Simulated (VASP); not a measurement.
# CoO (P3m1) in VASP: notebook, part 6 of 10

VASP 6.6.1.

## (47) Equation of state, PBE, collinear spin, ferromagnetic start, 11.23 Å³/atom

The input, INCAR:

```
PREC = Accurate
ENCUT = 450
EDIFF = 1E-6
ISMEAR = 0
SIGMA = 0.05
LREAL = Auto
LASPH = True
NELM = 100
ALGO = Normal
ISIF = 2
LWAVE = False
LCHARG = False
ISPIN = 2
MAGMOM = 2 2 0 0
LORBIT = 11
LMAXMIX = 4
GGA = PE
ADDGRID = False
```

The input, KPOINTS:

```
Automatic mesh
0
Gamma
  4 4 2
```

The input, POSCAR:

```
CoO
1.0
    3.1653440831      0.0000000000      0.0000000000
   -1.5826720416      2.7412683877      0.0000000000
    0.0000000000      0.0000000000      5.1758908492
Co O
2 2
Direct
    0.3333333333      0.6666666667      0.5033624100
    0.0000000000      0.0000000000      0.0034741400
    0.3333333333      0.6666666667      0.8715556000
    0.0000000000      0.0000000000      0.3716088500
```

Run with:

```bash
$ cat potpaw_PBE.64/Co/POTCAR potpaw_PBE.64/O/POTCAR > POTCAR
$ mpirun -np 1 vasp_std > vasp.out
```

It took 35 s on 1 thread of Intel Xeon Platinum 8375C at 2.90GHz (Ice Lake), shared host; peak memory 0.17 GiB.

The run converged, but some of its settings lie outside the range that counts as converged, so its numbers aren't taken as properties of the crystal.

What came out:

```yaml
Free_energy: -26.5636 eV
Largest_force: 0.269 eV/Å
Band_gap_on_the_k_mesh: none (metal or under the smearing width)
Net_moment: 5.87 μB per cell
Site_moments: Co +2.49; O +0.32 μB
Valence_electrons_inside_the_program's_atomic_spheres: Co 8.03; O 5.03
```

Caveat: the k mesh is coarse (spacing up to 0.61 Å⁻¹), so the values aren't converged; the cutoff is under 1.25 times the usual one of these potentials, so pressure, stress and relaxed cells hold a basis-set (Pulay) error; semilocal functionals often make such compounds metallic where correlation or magnetic order opens a gap, which also shifts bond lengths.

## (48) Equation of state, PBE, collinear spin, ferromagnetic start, 11.92 Å³/atom

INCAR is that of step 47.

KPOINTS is that of step 47.

The input, POSCAR:

```
CoO
1.0
    3.2293076615      0.0000000000      0.0000000000
   -1.6146538308      2.7966624715      0.0000000000
    0.0000000000      0.0000000000      5.2804824801
Co O
2 2
Direct
    0.3333333333      0.6666666667      0.5033624100
    0.0000000000      0.0000000000      0.0034741400
    0.3333333333      0.6666666667      0.8715556000
    0.0000000000      0.0000000000      0.3716088500
```

Potentials or basis: VASP PAW PBE potentials, release 64 (Co, O).

Run with:

```bash
$ cat potpaw_PBE.64/Co/POTCAR potpaw_PBE.64/O/POTCAR > POTCAR
$ mpirun -np 1 vasp_std > vasp.out
```

It took 44 s on 1 thread of Intel Xeon Platinum 8375C at 2.90GHz (Ice Lake), shared host; peak memory 0.18 GiB.

These settings aren't checked as converged: the numbers below hold their error.

What came out:

```
Free energy                                           : -26.6049 eV
Largest force                                         : 0.217 eV/Å
Band gap on the k mesh                                : 0.08 eV, direct
Net moment                                            : 5.98 μB per cell
Site moments                                          : Co +2.54; O +0.32 μB
Valence electrons inside the program's atomic spheres : Co 7.92; O 5.00
```

Caveat: the k mesh is coarse (spacing up to 0.59 Å⁻¹), so the values aren't converged; the cutoff is under 1.25 times the usual one of these potentials, so pressure, stress and relaxed cells hold a basis-set (Pulay) error.

## (49) Equation of state, PBE, collinear spin, ferromagnetic start, 11.23 Å³/atom

INCAR, as its differences from that of step 48:

```diff
@@ -2,6 +2,6 @@
 ENCUT = 450
-EDIFF = 1E-6
+EDIFF = 0.01
 ISMEAR = 0
 SIGMA = 0.05
-LREAL = Auto
+LREAL = False
 LASPH = True
```

KPOINTS is that of step 48.

The input, POSCAR:

```
CoO
1.0
    3.1653440831      0.0000000000      0.0000000000
   -1.5826720416      2.7412683877      0.0000000000
    0.0000000000      0.0000000000      5.1758908492
Co O
2 2
Direct
    0.3333333333      0.6666666667      0.5033624100
    0.0000000000      0.0000000000      0.0034741400
    0.3333333333      0.6666666667      0.8715556000
    0.0000000000      0.0000000000      0.3716088500
```

Run with:

```bash
$ cat potpaw_PBE.64/Co/POTCAR potpaw_PBE.64/O/POTCAR > POTCAR
$ mpirun -np 1 vasp_std > vasp.out
```

It took 15 s on 1 thread of Intel Xeon Platinum 8375C at 2.90GHz (Ice Lake), shared host; peak memory 0.17 GiB.

These settings aren't checked as converged: the numbers below hold their error.

What came out:

| Property | Result |
| --- | --- |
| Free energy | -26.5627 eV |
| Largest force | 0.285 eV/Å |
| Band gap on the k mesh | none (metal or under the smearing width) |
| Net moment | 5.87 μB per cell |
| Site moments | Co +2.49; O +0.32 μB |
| Valence electrons inside the program's atomic spheres | Co 8.03, 8.04; O 5.02 |

Caveat: the k mesh is coarse (spacing up to 0.61 Å⁻¹), so the values aren't converged; the cutoff is under 1.25 times the usual one of these potentials, so pressure, stress and relaxed cells hold a basis-set (Pulay) error; semilocal functionals often make such compounds metallic where correlation or magnetic order opens a gap, which also shifts bond lengths.

## (50) Equation of state, PBE, collinear spin, ferromagnetic start, 11.92 Å³/atom

INCAR is that of step 49.

KPOINTS is that of step 49.

The input, POSCAR:

```
CoO
1.0
    3.2293076615      0.0000000000      0.0000000000
   -1.6146538308      2.7966624715      0.0000000000
    0.0000000000      0.0000000000      5.2804824801
Co O
2 2
Direct
    0.3333333333      0.6666666667      0.5033624100
    0.0000000000      0.0000000000      0.0034741400
    0.3333333333      0.6666666667      0.8715556000
    0.0000000000      0.0000000000      0.3716088500
```

Run with:

```bash
$ cat potpaw_PBE.64/Co/POTCAR potpaw_PBE.64/O/POTCAR > POTCAR
$ mpirun -np 1 vasp_std > vasp.out
```

Run time: 23 s. Hardware: 1 thread of Intel Xeon Platinum 8375C at 2.90GHz (Ice Lake), shared host; peak memory 0.17 GiB.

These settings aren't checked as converged: the numbers below hold their error.

What came out:

```
Free energy                                           : -26.6046 eV
Largest force                                         : 0.217 eV/Å
Band gap on the k mesh                                : 0.08 eV, direct
Net moment                                            : 5.96 μB per cell
Site moments                                          : Co +2.54; O +0.32 μB
Valence electrons inside the program's atomic spheres : Co 7.91, 7.92; O 5.00
```

Caveat: the k mesh is coarse (spacing up to 0.59 Å⁻¹), so the values aren't converged; the cutoff is under 1.25 times the usual one of these potentials, so pressure, stress and relaxed cells hold a basis-set (Pulay) error.

## (51) Equation of state, PBE, collinear spin, ferromagnetic start, 11.23 Å³/atom

INCAR, as its differences from that of step 50:

```diff
@@ -2,3 +2,3 @@
 ENCUT = 450
-EDIFF = 0.01
+EDIFF = 0.001
 ISMEAR = 0
```

KPOINTS is that of step 50.

The input, POSCAR:

```
CoO
1.0
    3.1653440831      0.0000000000      0.0000000000
   -1.5826720416      2.7412683877      0.0000000000
    0.0000000000      0.0000000000      5.1758908492
Co O
2 2
Direct
    0.3333333333      0.6666666667      0.5033624100
    0.0000000000      0.0000000000      0.0034741400
    0.3333333333      0.6666666667      0.8715556000
    0.0000000000      0.0000000000      0.3716088500
```

Potentials or basis: VASP PAW PBE potentials, release 64 (Co, O).

Run with:

```bash
$ cat potpaw_PBE.64/Co/POTCAR potpaw_PBE.64/O/POTCAR > POTCAR
$ mpirun -np 1 vasp_std > vasp.out
```

It took 16 s on 1 thread of Intel Xeon Platinum 8375C at 2.90GHz (Ice Lake), shared host; peak memory 0.16 GiB.

The run converged, but some of its settings lie outside the range that counts as converged, so its numbers aren't taken as properties of the crystal.

Results:

| Item | Value |
| --- | --- |
| Free energy | -26.5636 eV |
| Largest force | 0.273 eV/Å |
| Band gap on the k mesh | none (metal or under the smearing width) |
| Net moment | 5.87 μB per cell |
| Site moments | Co +2.49, +2.50; O +0.32 μB |
| Valence electrons inside the program's atomic spheres | Co 8.03; O 5.03 |

Caveat: the k mesh is coarse (spacing up to 0.61 Å⁻¹), so the values aren't converged; the cutoff is under 1.25 times the usual one of these potentials, so pressure, stress and relaxed cells hold a basis-set (Pulay) error; semilocal functionals often make such compounds metallic where correlation or magnetic order opens a gap, which also shifts bond lengths.

## (52) Equation of state, PBE, collinear spin, ferromagnetic start, 11.92 Å³/atom

INCAR is that of step 51.

KPOINTS is that of step 51.

The input, POSCAR:

```
CoO
1.0
    3.2293076615      0.0000000000      0.0000000000
   -1.6146538308      2.7966624715      0.0000000000
    0.0000000000      0.0000000000      5.2804824801
Co O
2 2
Direct
    0.3333333333      0.6666666667      0.5033624100
    0.0000000000      0.0000000000      0.0034741400
    0.3333333333      0.6666666667      0.8715556000
    0.0000000000      0.0000000000      0.3716088500
```

Run with:

```bash
$ cat potpaw_PBE.64/Co/POTCAR potpaw_PBE.64/O/POTCAR > POTCAR
$ mpirun -np 1 vasp_std > vasp.out
```

Run time: 17 s. Hardware: 1 thread of Intel Xeon Platinum 8375C at 2.90GHz (Ice Lake), shared host; peak memory 0.17 GiB.

These settings aren't checked as converged: the numbers below hold their error.

Results:

```yaml
Free_energy: -26.6044 eV
Largest_force: 0.214 eV/Å
Band_gap_on_the_k_mesh: 0.07 eV, direct
Net_moment: 5.96 μB per cell
Site_moments: Co +2.54; O +0.32 μB
Valence_electrons_inside_the_program's_atomic_spheres: Co 7.91, 7.92; O 5.00
```

Caveat: the k mesh is coarse (spacing up to 0.59 Å⁻¹), so the values aren't converged; the cutoff is under 1.25 times the usual one of these potentials, so pressure, stress and relaxed cells hold a basis-set (Pulay) error.

## (53) Equation of state, PBE, collinear spin, ferromagnetic start, 11.23 Å³/atom

INCAR, as its differences from that of step 52:

```diff
@@ -2,3 +2,3 @@
 ENCUT = 450
-EDIFF = 0.001
+EDIFF = 1E-4
 ISMEAR = 0
```

KPOINTS is that of step 52.

The input, POSCAR:

```
CoO
1.0
    3.1653440831      0.0000000000      0.0000000000
   -1.5826720416      2.7412683877      0.0000000000
    0.0000000000      0.0000000000      5.1758908492
Co O
2 2
Direct
    0.3333333333      0.6666666667      0.5033624100
    0.0000000000      0.0000000000      0.0034741400
    0.3333333333      0.6666666667      0.8715556000
    0.0000000000      0.0000000000      0.3716088500
```

Run with:

```bash
$ cat potpaw_PBE.64/Co/POTCAR potpaw_PBE.64/O/POTCAR > POTCAR
$ mpirun -np 1 vasp_std > vasp.out
```

Run time: 17 s. Hardware: 1 thread of Intel Xeon Platinum 8375C at 2.90GHz (Ice Lake), shared host; peak memory 0.16 GiB.

These settings aren't checked as converged: the numbers below hold their error.

Results:

```yaml
Free_energy: -26.5637 eV
Largest_force: 0.270 eV/Å
Band_gap_on_the_k_mesh: none (metal or under the smearing width)
Net_moment: 5.86 μB per cell
Site_moments: Co +2.49; O +0.32 μB
Valence_electrons_inside_the_program's_atomic_spheres: Co 8.03; O 5.03
```

Caveat: the k mesh is coarse (spacing up to 0.61 Å⁻¹), so the values aren't converged; the cutoff is under 1.25 times the usual one of these potentials, so pressure, stress and relaxed cells hold a basis-set (Pulay) error; semilocal functionals often make such compounds metallic where correlation or magnetic order opens a gap, which also shifts bond lengths.

## (54) Equation of state, PBE, collinear spin, ferromagnetic start, 11.92 Å³/atom

INCAR is that of step 53.

KPOINTS is that of step 53.

The input, POSCAR:

```
CoO
1.0
    3.2293076615      0.0000000000      0.0000000000
   -1.6146538308      2.7966624715      0.0000000000
    0.0000000000      0.0000000000      5.2804824801
Co O
2 2
Direct
    0.3333333333      0.6666666667      0.5033624100
    0.0000000000      0.0000000000      0.0034741400
    0.3333333333      0.6666666667      0.8715556000
    0.0000000000      0.0000000000      0.3716088500
```

Potentials or basis: VASP PAW PBE potentials, release 64 (Co, O).

Run with:

```bash
$ cat potpaw_PBE.64/Co/POTCAR potpaw_PBE.64/O/POTCAR > POTCAR
$ mpirun -np 1 vasp_std > vasp.out
```

Run time: 22 s. Hardware: 1 thread of Intel Xeon Platinum 8375C at 2.90GHz (Ice Lake), shared host; peak memory 0.17 GiB.

The run converged, but some of its settings lie outside the range that counts as converged, so its numbers aren't taken as properties of the crystal.

What came out:

```
Free energy                                           : -26.6048 eV
Largest force                                         : 0.216 eV/Å
Band gap on the k mesh                                : 0.07 eV, direct
Net moment                                            : 5.97 μB per cell
Site moments                                          : Co +2.54; O +0.32 μB
Valence electrons inside the program's atomic spheres : Co 7.92; O 5.00
```

Caveat: the k mesh is coarse (spacing up to 0.59 Å⁻¹), so the values aren't converged; the cutoff is under 1.25 times the usual one of these potentials, so pressure, stress and relaxed cells hold a basis-set (Pulay) error.

## (55) Equation of state, PBE, collinear spin, ferromagnetic start, 11.23 Å³/atom

INCAR, as its differences from that of step 54:

```diff
@@ -2,3 +2,3 @@
 ENCUT = 450
-EDIFF = 1E-4
+EDIFF = 1E-5
 ISMEAR = 0
```

KPOINTS is that of step 54.

The input, POSCAR:

```
CoO
1.0
    3.1653440831      0.0000000000      0.0000000000
   -1.5826720416      2.7412683877      0.0000000000
    0.0000000000      0.0000000000      5.1758908492
Co O
2 2
Direct
    0.3333333333      0.6666666667      0.5033624100
    0.0000000000      0.0000000000      0.0034741400
    0.3333333333      0.6666666667      0.8715556000
    0.0000000000      0.0000000000      0.3716088500
```

Run with:

```bash
$ cat potpaw_PBE.64/Co/POTCAR potpaw_PBE.64/O/POTCAR > POTCAR
$ mpirun -np 1 vasp_std > vasp.out
```

Wall time 20 s (1 thread of Intel Xeon Platinum 8375C at 2.90GHz (Ice Lake), shared host); peak memory 0.17 GiB.

These settings aren't checked as converged: the numbers below hold their error.

What came out:

```yaml
Free_energy: -26.5637 eV
Largest_force: 0.270 eV/Å
Band_gap_on_the_k_mesh: none (metal or under the smearing width)
Net_moment: 5.87 μB per cell
Site_moments: Co +2.49; O +0.32 μB
Valence_electrons_inside_the_program's_atomic_spheres: Co 8.03; O 5.03
```

Caveat: the k mesh is coarse (spacing up to 0.61 Å⁻¹), so the values aren't converged; the cutoff is under 1.25 times the usual one of these potentials, so pressure, stress and relaxed cells hold a basis-set (Pulay) error; semilocal functionals often make such compounds metallic where correlation or magnetic order opens a gap, which also shifts bond lengths.

## (56) Equation of state, PBE, collinear spin, ferromagnetic start, 11.92 Å³/atom

INCAR is that of step 55.

KPOINTS is that of step 55.

The input, POSCAR:

```
CoO
1.0
    3.2293076615      0.0000000000      0.0000000000
   -1.6146538308      2.7966624715      0.0000000000
    0.0000000000      0.0000000000      5.2804824801
Co O
2 2
Direct
    0.3333333333      0.6666666667      0.5033624100
    0.0000000000      0.0000000000      0.0034741400
    0.3333333333      0.6666666667      0.8715556000
    0.0000000000      0.0000000000      0.3716088500
```

Run with:

```bash
$ cat potpaw_PBE.64/Co/POTCAR potpaw_PBE.64/O/POTCAR > POTCAR
$ mpirun -np 1 vasp_std > vasp.out
```

Run time: 24 s. Hardware: 1 thread of Intel Xeon Platinum 8375C at 2.90GHz (Ice Lake), shared host; peak memory 0.17 GiB.

The run converged, but some of its settings lie outside the range that counts as converged, so its numbers aren't taken as properties of the crystal.

What came out:

```yaml
Free_energy: -26.6048 eV
Largest_force: 0.216 eV/Å
Band_gap_on_the_k_mesh: 0.08 eV, direct
Net_moment: 5.98 μB per cell
Site_moments: Co +2.54; O +0.32 μB
Valence_electrons_inside_the_program's_atomic_spheres: Co 7.92; O 5.00
```

Caveat: the k mesh is coarse (spacing up to 0.59 Å⁻¹), so the values aren't converged; the cutoff is under 1.25 times the usual one of these potentials, so pressure, stress and relaxed cells hold a basis-set (Pulay) error.

## (57) Equation of state, PBE, collinear spin, ferromagnetic start, 11.23 Å³/atom

INCAR, as its differences from that of step 56:

```diff
@@ -2,3 +2,3 @@
 ENCUT = 450
-EDIFF = 1E-5
+EDIFF = 1E-6
 ISMEAR = 0
@@ -17,2 +17,2 @@
 GGA = PE
-ADDGRID = False
+ADDGRID = True
```

KPOINTS is that of step 56.

The input, POSCAR:

```
CoO
1.0
    3.1653440831      0.0000000000      0.0000000000
   -1.5826720416      2.7412683877      0.0000000000
    0.0000000000      0.0000000000      5.1758908492
Co O
2 2
Direct
    0.3333333333      0.6666666667      0.5033624100
    0.0000000000      0.0000000000      0.0034741400
    0.3333333333      0.6666666667      0.8715556000
    0.0000000000      0.0000000000      0.3716088500
```

Potentials or basis: VASP PAW PBE potentials, release 64 (Co, O).

Run with:

```bash
$ cat potpaw_PBE.64/Co/POTCAR potpaw_PBE.64/O/POTCAR > POTCAR
$ mpirun -np 1 vasp_std > vasp.out
```

Wall time 35 s (1 thread of Intel Xeon Platinum 8375C at 2.90GHz (Ice Lake), shared host); peak memory 0.22 GiB.

The run converged, but some of its settings lie outside the range that counts as converged, so its numbers aren't taken as properties of the crystal.

Results:

```yaml
Free_energy: -26.5637 eV
Largest_force: 0.270 eV/Å
Band_gap_on_the_k_mesh: none (metal or under the smearing width)
Net_moment: 5.87 μB per cell
Site_moments: Co +2.49; O +0.32 μB
Valence_electrons_inside_the_program's_atomic_spheres: Co 8.03; O 5.03
```

Caveat: the k mesh is coarse (spacing up to 0.61 Å⁻¹), so the values aren't converged; the cutoff is under 1.25 times the usual one of these potentials, so pressure, stress and relaxed cells hold a basis-set (Pulay) error; semilocal functionals often make such compounds metallic where correlation or magnetic order opens a gap, which also shifts bond lengths.

## (58) Equation of state, PBE, collinear spin, ferromagnetic start, 11.92 Å³/atom

INCAR is that of step 57.

KPOINTS is that of step 57.

The input, POSCAR:

```
CoO
1.0
    3.2293076615      0.0000000000      0.0000000000
   -1.6146538308      2.7966624715      0.0000000000
    0.0000000000      0.0000000000      5.2804824801
Co O
2 2
Direct
    0.3333333333      0.6666666667      0.5033624100
    0.0000000000      0.0000000000      0.0034741400
    0.3333333333      0.6666666667      0.8715556000
    0.0000000000      0.0000000000      0.3716088500
```

Run with:

```bash
$ cat potpaw_PBE.64/Co/POTCAR potpaw_PBE.64/O/POTCAR > POTCAR
$ mpirun -np 1 vasp_std > vasp.out
```

Run time: 39 s. Hardware: 1 thread of Intel Xeon Platinum 8375C at 2.90GHz (Ice Lake), shared host; peak memory 0.24 GiB.

These settings aren't checked as converged: the numbers below hold their error.

What came out:

| Property | Result |
| --- | --- |
| Free energy | -26.6048 eV |
| Largest force | 0.216 eV/Å |
| Band gap on the k mesh | 0.08 eV, direct |
| Net moment | 5.98 μB per cell |
| Site moments | Co +2.54; O +0.32 μB |
| Valence electrons inside the program's atomic spheres | Co 7.92; O 5.00 |

Caveat: the k mesh is coarse (spacing up to 0.59 Å⁻¹), so the values aren't converged; the cutoff is under 1.25 times the usual one of these potentials, so pressure, stress and relaxed cells hold a basis-set (Pulay) error.

## (59) Equation of state, PBE, collinear spin, ferromagnetic start, 11.23 Å³/atom

INCAR, as its differences from that of step 58:

```diff
@@ -6,3 +6,3 @@
 LREAL = False
-LASPH = True
+LASPH = False
 NELM = 100
@@ -17,2 +17,2 @@
 GGA = PE
-ADDGRID = True
+ADDGRID = False
```

KPOINTS is that of step 58.

The input, POSCAR:

```
CoO
1.0
    3.1653440831      0.0000000000      0.0000000000
   -1.5826720416      2.7412683877      0.0000000000
    0.0000000000      0.0000000000      5.1758908492
Co O
2 2
Direct
    0.3333333333      0.6666666667      0.5033624100
    0.0000000000      0.0000000000      0.0034741400
    0.3333333333      0.6666666667      0.8715556000
    0.0000000000      0.0000000000      0.3716088500
```

Run with:

```bash
$ cat potpaw_PBE.64/Co/POTCAR potpaw_PBE.64/O/POTCAR > POTCAR
$ mpirun -np 1 vasp_std > vasp.out
```

Wall time 21 s (1 thread of Intel Xeon Platinum 8375C at 2.90GHz (Ice Lake), shared host); peak memory 0.16 GiB.

These settings aren't checked as converged: the numbers below hold their error.

What came out:

```
Free energy                                           : -26.4355 eV
Largest force                                         : 0.306 eV/Å
Band gap on the k mesh                                : none (metal or under the smearing width)
Net moment                                            : 5.76 μB per cell
Site moments                                          : Co +2.46; O +0.32 μB
Valence electrons inside the program's atomic spheres : Co 8.03; O 5.02
```

Caveat: the k mesh is coarse (spacing up to 0.61 Å⁻¹), so the values aren't converged; the cutoff is under 1.25 times the usual one of these potentials, so pressure, stress and relaxed cells hold a basis-set (Pulay) error; semilocal functionals often make such compounds metallic where correlation or magnetic order opens a gap, which also shifts bond lengths.

[end of part 6 of 10]
